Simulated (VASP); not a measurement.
# MgRh (Pm-3m) in VASP: settings compared, part 3 of 3

VASP 6.6.1. Earlier steps stand in the parts before.

### Step 6. Relaxation of cell and atoms, BLYP+D3(BJ)

This run uses another cell than the first one, of 14.88 Å³/atom, 1.053 times its volume.

File INCAR:

```
SYSTEM = MgRh
PREC     = Accurate       ! precision mode
ENCUT    = 600            ! plane-wave cutoff, eV
EDIFF    = 1E-7           ! SCF threshold, eV
ISMEAR   = -1             ! smearing method
SIGMA    = 0.1            ! smearing width, eV
LREAL    = .False.        ! projectors in reciprocal space
LASPH    = .True.         ! aspherical terms in the spheres
NELM     = 100            ! most SCF steps
ALGO     = Normal         ! electronic algorithm
ISIF     = 3              ! what is computed and relaxed
LWAVE    = .False.        ! write WAVECAR
LCHARG   = .False.        ! write CHGCAR
GGA      = B5             ! functional
ALDAX    = 1.0          
AGGAX    = 1.0          
AGGAC    = 1.0          
ALDAC    = 0.0          
IVDW     = 12             ! dispersion correction
VDW_S6   = 1.0          
VDW_S8   = 2.6996       
VDW_A1   = 0.4298       
VDW_A2   = 4.2359       
IBRION   = 2              ! ionic algorithm
NSW      = 80             ! ionic steps
EDIFFG   = -0.01          ! ionic threshold
```

File KPOINTS:

```
Automatic mesh
0
Gamma
  7 7 7
  0 0 0
```

File POSCAR:

```
MgRh
1.0
    3.0992000000      0.0000000000      0.0000000000
    0.0000000000      3.0992000000      0.0000000000
    0.0000000000      0.0000000000      3.0992000000
Mg Rh
1 1
Direct
    0.0000000000      0.0000000000      0.0000000000
    0.5000000000      0.5000000000      0.5000000000
```

Potentials or basis: VASP PAW PBE potentials, release 64 (Mg, Rh_pv).

Command:

```console
$ cat potpaw_PBE.64/Mg/POTCAR potpaw_PBE.64/Rh_pv/POTCAR > POTCAR
$ mpirun -np 1 vasp_std > vasp.out
```

OUTCAR:

```text
SYSTEM = MgRh
   PREC = Accurate
   ENCUT = 600
   EDIFF = 1E-7
   ISMEAR = -1
   LREAL = .False.
   LASPH = .True.
   NELM = 100
   ISIF = 3
   GGA = B5
   IVDW = 12
   IBRION = 2
   NSW = 80
   EDIFFG = -0.01
 IVDW          = 12

 ion  position               nearest neighbor table
   1  0.000  0.000  0.000-   2 2.68   2 2.68   2 2.68   2 2.68   2 2.68   2 2.68   2 2.68   2 2.68

   2  0.500  0.500  0.500-   1 2.68   1 2.68   1 2.68   1 2.68   1 2.68   1 2.68   1 2.68   1 2.68

  LATTYP: Found a simple cubic cell.
 ALAT       =     3.0992000000

  Lattice vectors:

 A1 = (   3.0992000000,   0.0000000000,   0.0000000000)
 A2 = (   0.0000000000,   3.0992000000,   0.0000000000)
 A3 = (   0.0000000000,   0.0000000000,   3.0992000000)

Analysis of symmetry for initial positions (statically):
=====================================================================
 Subroutine PRICEL returns:
 Original cell was already a primitive cell.

 Routine SETGRP: Setting up the symmetry group for a
 simple cubic supercell.

 Subroutine GETGRP returns: Found 48 space group operations
 (whereof 48 operations were pure point group operations)
 out of a pool of 48 trial point group operations.

The static configuration has the point symmetry O_h .

Analysis of symmetry for dynamics (positions and initial velocities):
=====================================================================
 Subroutine PRICEL returns:
[... 135 lines left out ...]
 conjugate gradient relaxation of ions
 non-spin polarized calculation
  energy-cutoff  :      600.00
  volume of cell :       29.77
 maximum number of plane-waves:      1021
 NGX is ok and might be reduce to    28
   NGX = 13   NGY = 13   NGZ = 13

--------------------------------------- Ionic step        1  -------------------------------------------

 number of electron      17.0000002 magnetization

 Free energy of the ion-electron system (eV)
  ---------------------------------------------------
  ext. energy  EPLUGINS =         0.00000000
  ---------------------------------------------------
  free energy    TOTEN  =        -8.09455364 eV

  energy without entropy =       -8.04925717  energy(sigma->0) =       -8.07190540

------------------------ aborting loop because EDIFF is reached ----------------------------------------

 Edisp (eV)   -2.33136

 E8    (eV) :    -1.7265
[... 71 lines left out ...]
--------------------------------------- Ionic step        3  -------------------------------------------

 number of electron      17.0000002 magnetization

 Free energy of the ion-electron system (eV)
  ---------------------------------------------------
  ext. energy  EPLUGINS =         0.00000000
  ---------------------------------------------------
  free energy    TOTEN  =        -7.99871858 eV

  energy without entropy =       -7.95565744  energy(sigma->0) =       -7.97718801

 E-fermi :   7.9676     XC(G=0): -11.3703

 val. band max:        7.9450650425   @ k =   0.4286   0.4286   0.1429
 cond. band min:       8.0203362451   @ k =   0.4286   0.4286   0.0000
 fundamental gap:      0.0752712026
 Fermi energy:         7.9676454424

 k-point     1 :       0.0000    0.0000    0.0000
  band No.  band energies     occupation
      1     -37.2577      2.00000
      2     -37.2577      2.00000
      3     -37.2577      2.00000
      4       0.6836      2.00000
      5       4.7021      2.00000
      6       4.7021      2.00000
      7       7.5422      1.97200
      8       7.5422      1.97200
      9       7.5422      1.97200
     10      16.4673      0.00000
     11      16.4673      0.00000
     12      16.4673      0.00000
[... 316 lines left out ...]
  FREE ENERGIE OF THE ION-ELECTRON SYSTEM (eV)
  ---------------------------------------------------
  free  energy   TOTEN  =       -10.4551263791 eV

  energy  without entropy=      -10.4120652412  energy(sigma->0) =      -10.43359581

 reached required accuracy - stopping structural energy minimisation
```

Wall time 44 s (1 thread of Intel Xeon 6975P-C, shared host); peak memory 0.18 GiB.

Results:

| Quantity | Value |
| --- | --- |
| Free energy | -10.4551 eV |
| Relaxed volume | 14.16 Å³/atom |
| Relaxed cell | a = 3.048 Å, b = 3.048 Å, c = 3.048 Å, α = 90.00°, β = 90.00°, γ = 90.00° |
| Space group after relaxing (to 0.05 Å) | Pm-3m (No. 221) |
| Energy gained by relaxing | 14.6 meV/atom |
| Ionic steps | 3 |
| Pressure after relaxing | 0.0 GPa |
| Dispersion energy per atom | -1.228 eV |

The path:
```
step  energy change (eV)  largest force (eV/Å)  pressure (GPa)  volume (Å³)
   1              0.0000                0.0000           -6.19        29.77
   2             -0.0142                0.0000            5.16        27.36
   3             -0.0292                0.0000           -0.04        28.32
```

Final structure:
```yaml
crystal:
  lattice:
    - [3.04829, 0.00000, 0.00000]
    - [0.00000, 3.04829, 0.00000]
    - [0.00000, 0.00000, 3.04829]
  atoms:
    - { symbol: Mg, position: [0.00000, 0.00000, 0.00000] }
    - { symbol: Rh, position: [0.50000, 0.50000, 0.50000] }
```

Caveat: the PAW data sets were made with another functional, which shifts forces and pressure a little; pairwise dispersion overbinds metals, which lowers pressure and volume.

### Step 7. Relaxation of cell and atoms, LDA

This run uses another cell than the first one, of 14.88 Å³/atom, 1.053 times its volume.

File INCAR:

```
SYSTEM = MgRh
PREC = Accurate ; ENCUT = 600
EDIFF = 1E-7 ; ISMEAR = -1
SIGMA = 0.1 ; LREAL = .FALSE.
LASPH = .TRUE. ; NELM = 80
ALGO = Normal ; ISIF = 3
LWAVE = .FALSE. ; LCHARG = .FALSE.
IBRION = 2 ; NSW = 80
EDIFFG = -0.01
```

File KPOINTS:

```
regular mesh
0
G
  7 7 7
  0 0 0
```

POSCAR is that of step 6.

Potentials or basis: VASP PAW LDA potentials, release 64 (Mg, Rh_pv).

Command:

```console
$ cat potpaw_LDA.64/Mg/POTCAR potpaw_LDA.64/Rh_pv/POTCAR > POTCAR
$ mpirun -np 1 vasp_std > vasp.out
```

OUTCAR:

```text
SYSTEM = MgRh
   PREC = Accurate
   ENCUT = 600
   EDIFF = 1E-7
   ISMEAR = -1
   LREAL = .FALSE.
   LASPH = .TRUE.
   NELM = 80
   ISIF = 3
   IBRION = 2
   NSW = 80
   EDIFFG = -0.01

 ion  position               nearest neighbor table
   1  0.000  0.000  0.000-   2 2.68   2 2.68   2 2.68   2 2.68   2 2.68   2 2.68   2 2.68   2 2.68

   2  0.500  0.500  0.500-   1 2.68   1 2.68   1 2.68   1 2.68   1 2.68   1 2.68   1 2.68   1 2.68

  LATTYP: Found a simple cubic cell.
 ALAT       =     3.0992000000

  Lattice vectors:

 A1 = (   3.0992000000,   0.0000000000,   0.0000000000)
 A2 = (   0.0000000000,   3.0992000000,   0.0000000000)
 A3 = (   0.0000000000,   0.0000000000,   3.0992000000)

Analysis of symmetry for initial positions (statically):
[... 177 lines left out ...]
  Total       -1.2115189     -1.2115189     -1.2115189      0.0000000      0.0000000     -0.0000000
  in kB      -65.2066601    -65.2066601    -65.2066601      0.0000000      0.0000000     -0.0000000
  external PRESSURE =     -65.2066601 kB  Pullay stress =       0.0000000 kB
[... 59 lines left out ...]
--------------------------------------- Ionic step        3  -------------------------------------------

 number of electron      17.0000002 magnetization

 Free energy of the ion-electron system (eV)
  ---------------------------------------------------
  ext. energy  EPLUGINS =         0.00000000
  ---------------------------------------------------
  free energy    TOTEN  =       -11.51874034 eV

  energy without entropy =      -11.47281593  energy(sigma->0) =      -11.49577814

 E-fermi :   7.1718     XC(G=0): -12.2544

 val. band max:        7.1600512130   @ k =   0.4286   0.4286   0.0000
 cond. band min:       7.2804291850   @ k =   0.4286   0.2857   0.1429
 fundamental gap:      0.1203779721
 Fermi energy:         7.1717579736

 k-point     1 :       0.0000    0.0000    0.0000
  band No.  band energies     occupation
      1     -37.9765      2.00000
      2     -37.9765      2.00000
      3     -37.9765      2.00000
      4      -0.1788      2.00000
      5       3.8889      2.00000
      6       3.8889      2.00000
      7       6.8447      1.92684
      8       6.8447      1.92684
      9       6.8447      1.92684
     10      15.6222      0.00000
     11      15.6222      0.00000
     12      15.6222      0.00000
[... 312 lines left out ...]
  FREE ENERGIE OF THE ION-ELECTRON SYSTEM (eV)
  ---------------------------------------------------
  free  energy   TOTEN  =       -11.5187403427 eV

  energy  without entropy=      -11.4728159341  energy(sigma->0) =      -11.49577814

 reached required accuracy - stopping structural energy minimisation
```

It took 18 s on 1 thread of Intel Xeon 6975P-C, shared host; peak memory 0.15 GiB.

What came out:

| Item | Value |
| --- | --- |
| Free energy | -11.5187 eV |
| Relaxed volume | 14.14 Å³/atom |
| Relaxed cell | a = 3.047 Å, b = 3.047 Å, c = 3.047 Å, α = 90.00°, β = 90.00°, γ = 90.00° |
| Space group after relaxing (to 0.05 Å) | Pm-3m (No. 221) |
| Energy gained by relaxing | 15.9 meV/atom |
| Ionic steps | 3 |
| Pressure after relaxing | 0.0 GPa |

The path:
```tsv
step	energy change (eV)	largest force (eV/Å)	pressure (GPa)	volume (Å³)
1	0.0000	0.0000	-6.52	29.77
2	-0.0137	0.0000	5.78	27.23
3	-0.0318	0.0000	-0.03	28.28
```

Final structure:
```yaml
crystal:
  lattice:
    - [3.04664, 0.00000, 0.00000]
    - [0.00000, 3.04664, 0.00000]
    - [0.00000, 0.00000, 3.04664]
  atoms:
    - { symbol: Mg, position: [0.00000, 0.00000, 0.00000] }
    - { symbol: Rh, position: [0.50000, 0.50000, 0.50000] }
```

LDA usually gives volumes a few per cent too small. Zero-point motion and thermal expansion aren't in these numbers.

### Step 8. The runs side by side

```tsv
task	level	potentials or basis	cell	cutoff (eV)	gap on the mesh (eV)	pressure (GPa)	relaxed volume (Å³/atom)
single point	BLYP+D3(BJ)	VASP PAW PBE potentials, release 64 (Mg, Rh_pv)	a = 3.047 Å, 2 atoms	520	none	0.2	-
single point	LDA	VASP PAW LDA potentials, release 64 (Mg, Rh_pv)	a = 3.049 Å, 2 atoms	520	none	-0.3	-
single point	PBEsol	VASP PAW PBE potentials, release 64 (Mg, Rh_pv)	a = 3.084 Å, 2 atoms	520	none	0.1	-
relaxation of cell and atoms	PBEsol	VASP PAW PBE potentials, release 64 (Mg, Rh_pv)	relaxed from a = 3.099 Å, 2 atoms	600	none	0.1	14.68
relaxation of cell and atoms	BLYP+D3(BJ)	VASP PAW PBE potentials, release 64 (Mg, Rh_pv)	relaxed from a = 3.099 Å, 2 atoms	600	none	0.0	14.16
relaxation of cell and atoms	LDA	VASP PAW LDA potentials, release 64 (Mg, Rh_pv)	relaxed from a = 3.099 Å, 2 atoms	600	none	0.0	14.14
```

Alike in all rows: no spin polarisation; k mesh 7 × 7 × 7; smearing fermi-dirac 0.1 eV.

Caveats: the PAW data sets were made with another functional, which shifts forces and pressure a little (some runs); pairwise dispersion overbinds metals, which lowers pressure and volume (some runs).

Absolute energies hang on the potentials; compare differences alone.
